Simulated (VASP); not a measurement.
CoSi6Ni2, 9 atoms in the cell. The cell holds a slab with vacuum, 9 atoms: a = 3.770 Å, b = 3.770 Å, c = 22.771 Å, α = 90.00°, β = 90.00°, γ = 120.00°.  The cell isn't the ideal one: the (0 0 1) slab of CoSi4Ni, cut from the database cell, not relaxed.

| Quantity | Value |
| --- | --- |
| Program | VASP 6.6.1 |
| Task | relaxation of the atoms |
| Functional | RPBE |
| Potentials or basis | VASP PAW PBE potentials, release 64 (Si, Ni, Co) |
| Cutoff | 520 eV |
| k mesh | 8 × 8 × 1 |
| Occupations | gaussian, width 0.05 eV |
| Spin | collinear spin, ferromagnetic start |
| Starting moments | [0.0, 0.0, 0.0, 0.0, 0.0, 0.0, 1.0, 1.0, 2.0] μB |
| Dipole correction | yes |
| Atoms held fixed (from 0) | [0, 6, 1, 2] |
| Further INCAR settings | ALGO = Normal; EDIFF = 1e-06; IBRION = 2; EDIFFG = -0.01; NSW = 40 |

Potentials or basis: VASP PAW PBE potentials, release 64 (Si, Ni, Co).

Launch:

```console
$ cat potpaw_PBE.64/Si/POTCAR potpaw_PBE.64/Ni/POTCAR potpaw_PBE.64/Co/POTCAR > POTCAR
$ mpirun -np 1 vasp_std > vasp.out
```

Hardware: 1 thread of Intel(R) Xeon(R) 6975P-C (Granite Rapids) (shared host).

Problem. Estimate the wall time of this run.

Solution. Run time: 21 min on 1 thread of Intel(R) Xeon(R) 6975P-C (Granite Rapids) (shared host), peak memory 0.58 GiB. Counts: scf iterations 153, k points 10, ion steps 13.
